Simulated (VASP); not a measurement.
# CaS (Fm-3m) in VASP: single point with PBEsol

Aim: the single point of CaS with PBEsol.

Program: VASP 6.6.1. These are calculated values, not measurements. Logs are shortened: lines on timing, memory, paths and dates and some standing lists are left out, and cuts for length are marked.

## 1. The cell of the first run

It takes space group Fm-3m (No. 225, cubic). The conventional cell has a = 5.686 Å, b = 5.686 Å, c = 5.686 Å, α = 90.00°, β = 90.00°, γ = 90.00°. Ca (site symmetry m-3m) has 6 S at 2.84 Å within 3.7 Å. S (site symmetry m-3m) has 6 Ca at 2.84 Å within 3.7 Å.

## 2. Single point, PBEsol

INCAR

```
ALGO = Normal ; EDIFF = 1E-6
ENCUT = 500 ; GGA = PS
GGA_COMPAT = F ; ISIF = 2
ISMEAR = 0 ; LASPH = T
LCHARG = F ; LREAL = F
LUSENCCL = F ; LWAVE = F
NBANDS = 15 ; NELM = 120
PREC = Accurate ; SIGMA = 0.01
```

KPOINTS

```
k-points
0
Gamma
  6 6 6
```

POSCAR

```
CaS
1.0
    0.0000000000      2.8430000000      2.8430000000
    2.8430000000      0.0000000000      2.8430000000
    2.8430000000      2.8430000000      0.0000000000
Ca S
1 1
Direct
    0.0000000000      0.0000000000      0.0000000000
    0.5000000000      0.5000000000      0.5000000000
```

Potentials or basis: VASP PAW PBE potentials, release 64 (Ca_sv, S).

On the command line:

```sh
cat potpaw_PBE.64/Ca_sv/POTCAR potpaw_PBE.64/S/POTCAR > POTCAR
mpirun -np 1 vasp_std > vasp.out
```

OUTCAR:

```text
EDIFF = 1E-6
   ENCUT = 500
   GGA = PS
   ISIF = 2
   ISMEAR = 0
   LASPH = T
   LREAL = F
   NELM = 120
   PREC = Accurate

 ion  position               nearest neighbor table
   1  0.000  0.000  0.000-   2 2.84   2 2.84   2 2.84   2 2.84   2 2.84   2 2.84
   2  0.500  0.500  0.500-   1 2.84   1 2.84   1 2.84   1 2.84   1 2.84   1 2.84

  LATTYP: Found a face centered cubic cell.
 ALAT       =     5.6860000000

  Lattice vectors:

 A1 = (   0.0000000000,   2.8430000000,   2.8430000000)
 A2 = (   2.8430000000,   0.0000000000,   2.8430000000)
 A3 = (   2.8430000000,   2.8430000000,   0.0000000000)

Analysis of symmetry for initial positions (statically):
=====================================================================
 Subroutine PRICEL returns:
 Original cell was already a primitive cell.

 Routine SETGRP: Setting up the symmetry group for a
 face centered cubic supercell.

 Subroutine GETGRP returns: Found 48 space group operations
 (whereof 48 operations were pure point group operations)
 out of a pool of 48 trial point group operations.

The static configuration has the point symmetry O_h .

Analysis of symmetry for dynamics (positions and initial velocities):
=====================================================================
 Subroutine PRICEL returns:
 Original cell was already a primitive cell.

 Routine SETGRP: Setting up the symmetry group for a
 face centered cubic supercell.

 Subroutine GETGRP returns: Found 48 space group operations
 (whereof 48 operations were pure point group operations)
 out of a pool of 48 trial point group operations.

The dynamic configuration has the point symmetry O_h .

 Subroutine INISYM returns: Found 48 space group operations
 (whereof 48 operations are pure point group operations),
 and found     1 'primitive' translations

----------------------------------------------------------------------------------------

                                     Primitive cell

  volume of cell :      45.9579

  direct lattice vectors                    reciprocal lattice vectors
     0.000000000  2.843000000  2.843000000    -0.175870559  0.175870559  0.175870559
     2.843000000  0.000000000  2.843000000     0.175870559 -0.175870559  0.175870559
     2.843000000  2.843000000  0.000000000     0.175870559  0.175870559 -0.175870559

  length of vectors
     4.020609158  4.020609158  4.020609158     0.304616744  0.304616744  0.304616744

  position of ions in fractional coordinates (direct lattice)
     0.000000000  0.000000000  0.000000000
     0.500000000  0.500000000  0.500000000

  ion indices of the primitive-cell ions
   primitive index   ion index
                 1           1
                 2           2

----------------------------------------------------------------------------------------

 KPOINTS: k-points

Automatic generation of k-mesh.
 Grid dimensions read from file:
 generate k-points for:    6    6    6

 Generating k-lattice:

  Cartesian coordinates                     Fractional coordinates (reciprocal lattice)
    -0.029311760  0.029311760  0.029311760     0.166666667  0.000000000  0.000000000
     0.029311760 -0.029311760  0.029311760     0.000000000  0.166666667  0.000000000
     0.029311760  0.029311760 -0.029311760     0.000000000  0.000000000  0.166666667

  Length of vectors
     0.050769457  0.050769457  0.050769457

  Shift w.r.t. Gamma in fractional coordinates (k-lattice)
     0.000000000  0.000000000  0.000000000

 Subroutine IBZKPT returns following result:
 ===========================================

 Found     16 irreducible k-points:

 Following reciprocal coordinates:
            Coordinates               Weight
  0.000000  0.000000  0.000000      1.000000
  0.166667  0.000000  0.000000      8.000000
  0.333333  0.000000  0.000000      8.000000
  0.500000  0.000000  0.000000      4.000000
  0.166667  0.166667  0.000000      6.000000
  0.333333  0.166667  0.000000     24.000000
[... 8 lines left out ...]
 -0.333333  0.333333  0.166667     24.000000
 -0.333333  0.500000  0.166667     12.000000
   k-points           NKPTS =     16   k-points in BZ     NKDIM =     16   number of bands    NBANDS=     15
   number of dos      NEDOS =    301   number of ions     NIONS =      2
   total plane-waves  NPLWV =  27000
   dimension x,y,z NGX =    30 NGY =   30 NGZ =   30
   dimension x,y,z NGXF=    60 NGYF=   60 NGZF=   60
   ions per type =               1   1
   NGX,Y,Z   is equivalent  to a cutoff of  12.40, 12.40, 12.40 a.u.
   NGXF,Y,Z  is equivalent  to a cutoff of  24.81, 24.81, 24.81 a.u.
 SYSTEM =  unknown system
   PREC   = accura    normal or accurate (medium, high low for compatibility)
   ISTART =      0    job   : 0-new  1-cont  2-samecut
   ICHARG =      2    charge: 1-file 2-atom 10-const
   ISPIN  =      1    spin polarized calculation?
   LNONCOLLINEAR =      F non collinear calculations
   LSORBIT =      F    spin-orbit coupling
   LASPH  =      T    aspherical Exc in radial PAW
   ENCUT  =  500.0 eV  36.75 Ry    6.06 a.u.   7.33  7.33  7.33*2*pi/ulx,y,z
   NELM   =    120;   NELMIN=  2; NELMDL= -5     # of ELM steps
   EDIFF  = 0.1E-05   stopping-criterion for ELM
   LREAL  =      F    real-space projection
   EDIFFG = 0.1E-04   stopping-criterion for IOM
   NSW    =      0    number of steps for IOM
   IBRION =     -1    ionic relax: 0-MD 1-quasi-New 2-CG
   NFREE  =      0    steps in history (QN), initial steepest desc. (CG)
   ISIF   =      2    stress and relaxation
   ISYM   =      2    0-nonsym 1-usesym 2-fastsym
   POTIM  = 0.5000    time-step for ionic-motion
   TEBEG  =    0.0;   TEEND  =   0.0 temperature during run
   PSTRESS=    0.0 pullay stress
   NELECT =      16.0000    total number of electrons
   NUPDOWN=      -1.0000    fix difference up-down
   EMIN   =  10.00;   EMAX   =-10.00  energy-range for DOS
   EFERMI =   0.00;   METHOD = LEGACY
   ISMEAR =     0;   SIGMA  =   0.01  broadening in eV -4-tet -1-fermi 0-gaus
   EFERMI_NEDOS =   21; number of points for ismear=-14 and -15
   IALGO  =     38    algorithm
   IMIX   =      4    mixing-type and parameters
     AMIX     =   0.40;   BMIX     =  1.00
     AMIX_MAG =   1.60;   BMIX_MAG =  1.00
  volume/ion in A,a.u.               =      22.98       155.07
  Fermi-wavevector in a.u.,A,eV,Ry     =   1.151670  2.176340 18.045996  1.326343
  Thomas-Fermi vector in A             =   2.288326
   LORBIT       =      0    0 simple, 1 ext, 2 COOP (PROOUT), +10 PAW based schemes
   GGA     = PS    functional components
   LHFCALC =     F    Hartree Fock is set to
   AEXX    =    0.0000 exact exchange contribution
   IVDW    =     0    specifies the selected vdW correction
   LEPSILON=     F    determine dielectric tensor
   LRPA    =     F    only Hartree local field effects (RPA)
 non-spin polarized calculation
 Gauss-broadening in eV      SIGMA  =   0.01
  energy-cutoff  :      500.00
  volume of cell :       45.96
 maximum number of plane-waves:      1211
 NGX is ok and might be reduce to    30
   NGX = 15   NGY = 15   NGZ = 15

 number of electron      16.0000004 magnetization

 Free energy of the ion-electron system (eV)
  ---------------------------------------------------
  ext. energy  EPLUGINS =         0.00000000
  ---------------------------------------------------
  free energy    TOTEN  =       -10.91074760 eV

  energy without entropy =      -10.91074760  energy(sigma->0) =      -10.91074760

 E-fermi :   2.7272     XC(G=0):  -9.5263

 val. band max:        2.6831314533   @ k =   0.0000   0.0000   0.0000
 cond. band min:       4.9050276116   @ k =   0.5000   0.5000   0.0000
 fundamental gap:      2.2218961583
 Fermi energy:         2.7272105090

 k-point     1 :       0.0000    0.0000    0.0000
  band No.  band energies     occupation
      1     -36.2965      2.00000
      2     -17.3589      2.00000
      3     -17.3589      2.00000
      4     -17.3589      2.00000
      5      -8.6626      2.00000
      6       2.6831      2.00000
      7       2.6831      2.00000
      8       2.6831      2.00000
      9       6.6809      0.00000
     10       6.7684      0.00000
     11       6.7684      0.00000
     12       6.7684      0.00000
     13       7.4010      0.00000
     14       7.4010      0.00000
     15      13.3305      0.00000

 k-point     2 :       0.1667    0.0000    0.0000
  band No.  band energies     occupation
      1     -36.2934      2.00000
      2     -17.4045      2.00000
      3     -17.3623      2.00000
      4     -17.3623      2.00000
      5      -8.4701      2.00000
      6       1.6027      2.00000
      7       2.3040      2.00000
      8       2.3040      2.00000
      9       6.7553      0.00000
     10       7.1669      0.00000
     11       7.1669      0.00000
     12       7.9517      0.00000
     13       8.1159      0.00000
     14       8.1159      0.00000
     15      13.4704      0.00000

 k-point     3 :       0.3333    0.0000    0.0000
  band No.  band energies     occupation
      1     -36.2873      2.00000
      2     -17.4933      2.00000
      3     -17.3693      2.00000
      4     -17.3693      2.00000
      5      -8.0522      2.00000
      6       0.1235      2.00000
      7       1.7296      2.00000
      8       1.7296      2.00000
      9       7.1022      0.00000
     10       8.1190      0.00000
     11       8.1190      0.00000
     12       9.2768      0.00000
     13       9.6529      0.00000
     14       9.6529      0.00000
     15      12.8609      0.00000

 k-point     4 :       0.5000    0.0000    0.0000
  band No.  band energies     occupation
      1     -36.2843      2.00000
      2     -17.5364      2.00000
      3     -17.3728      2.00000
      4     -17.3728      2.00000
      5      -7.8208      2.00000
      6      -0.4935      2.00000
      7       1.4955      2.00000
      8       1.4955      2.00000
      9       7.7473      0.00000
     10       8.7144      0.00000
     11       8.8630      0.00000
     12       8.8630      0.00000
     13      10.8722      0.00000
     14      10.8722      0.00000
     15      11.4466      0.00000
[... 163 lines left out ...]
 k-point    14 :       0.5000    0.3333    0.1667
  band No.  band energies     occupation
      1     -36.2834      2.00000
      2     -17.4793      2.00000
      3     -17.4154      2.00000
      4     -17.3878      2.00000
      5      -7.9660      2.00000
      6       0.2467      2.00000
      7       1.4090      2.00000
      8       1.5472      2.00000
      9       6.5380      0.00000
     10       8.3416      0.00000
     11       8.8444      0.00000
     12       9.0281      0.00000
     13       9.5304      0.00000
     14      10.9624      0.00000
     15      11.4507      0.00000

 k-point    15 :      -0.3333    0.3333    0.1667
  band No.  band energies     occupation
      1     -36.2814      2.00000
      2     -17.4828      2.00000
      3     -17.4306      2.00000
      4     -17.3978      2.00000
      5      -7.8780      2.00000
      6       0.2952      2.00000
      7       0.9919      2.00000
      8       1.4103      2.00000
      9       7.5054      0.00000
     10       7.6340      0.00000
     11       9.1425      0.00000
     12       9.2942      0.00000
     13       9.3373      0.00000
     14      11.2869      0.00000
     15      11.9873      0.00000

 k-point    16 :      -0.3333    0.5000    0.1667
  band No.  band energies     occupation
      1     -36.2804      2.00000
      2     -17.4694      2.00000
      3     -17.4301      2.00000
      4     -17.4186      2.00000
      5      -7.9284      2.00000
      6       0.5696      2.00000
      7       1.2363      2.00000
      8       1.2652      2.00000
      9       6.2578      0.00000
     10       8.5455      0.00000
     11       8.5528      0.00000
     12       9.2068      0.00000
     13       9.4841      0.00000
     14      10.4793      0.00000
     15      12.6081      0.00000

------------------------ aborting loop because EDIFF is reached ----------------------------------------

  FORCE on cell =-STRESS in cart. coord.  units (eV):
  Direction    XX          YY          ZZ          XY          YZ          ZX
  --------------------------------------------------------------------------------------
  -------------------------------------------------------------------------------------
  Total       -0.4165009     -0.4165009     -0.4165009      0.0000000     -0.0000000      0.0000000
  in kB      -14.5199770    -14.5199770    -14.5199770      0.0000000     -0.0000000      0.0000000
  external PRESSURE =     -14.5199770 kB  Pullay stress =       0.0000000 kB

 VOLUME and BASIS-vectors are now :
 -----------------------------------------------------------------------------
  energy-cutoff  :      500.00
  volume of cell :       45.96
      direct lattice vectors                 reciprocal lattice vectors
     0.000000000  2.843000000  2.843000000    -0.175870559  0.175870559  0.175870559
     2.843000000  0.000000000  2.843000000     0.175870559 -0.175870559  0.175870559
     2.843000000  2.843000000  0.000000000     0.175870559  0.175870559 -0.175870559

 POSITION                                       TOTAL-FORCE (eV/Angst)
 -----------------------------------------------------------------------------------
      0.00000      0.00000      0.00000         0.000000      0.000000      0.000000
      2.84300      2.84300      2.84300         0.000000     -0.000000     -0.000000
 -----------------------------------------------------------------------------------
    total drift:                               -0.000000      0.000000      0.000000

  FREE ENERGIE OF THE ION-ELECTRON SYSTEM (eV)
  ---------------------------------------------------
  free  energy   TOTEN  =       -10.9107476020 eV

  energy  without entropy=      -10.9107476020  energy(sigma->0) =      -10.91074760
```

Wall time 23 s (1 × NVIDIA H100 80GB with 1 thread of AMD EPYC 7R13 (Zen 3), shared host); peak memory 1.2 GiB.

What came out:

| Property | Result |
| --- | --- |
| Free energy | -10.9107 eV |
| Pressure | -1.5 GPa |
| Band gap on the k mesh | 2.22 eV (least direct gap 3.05 eV) |

Caveat: the PAW data sets were made with another functional, which shifts forces and pressure a little. As with any semilocal functional, this PBEsol gap is likely too small.
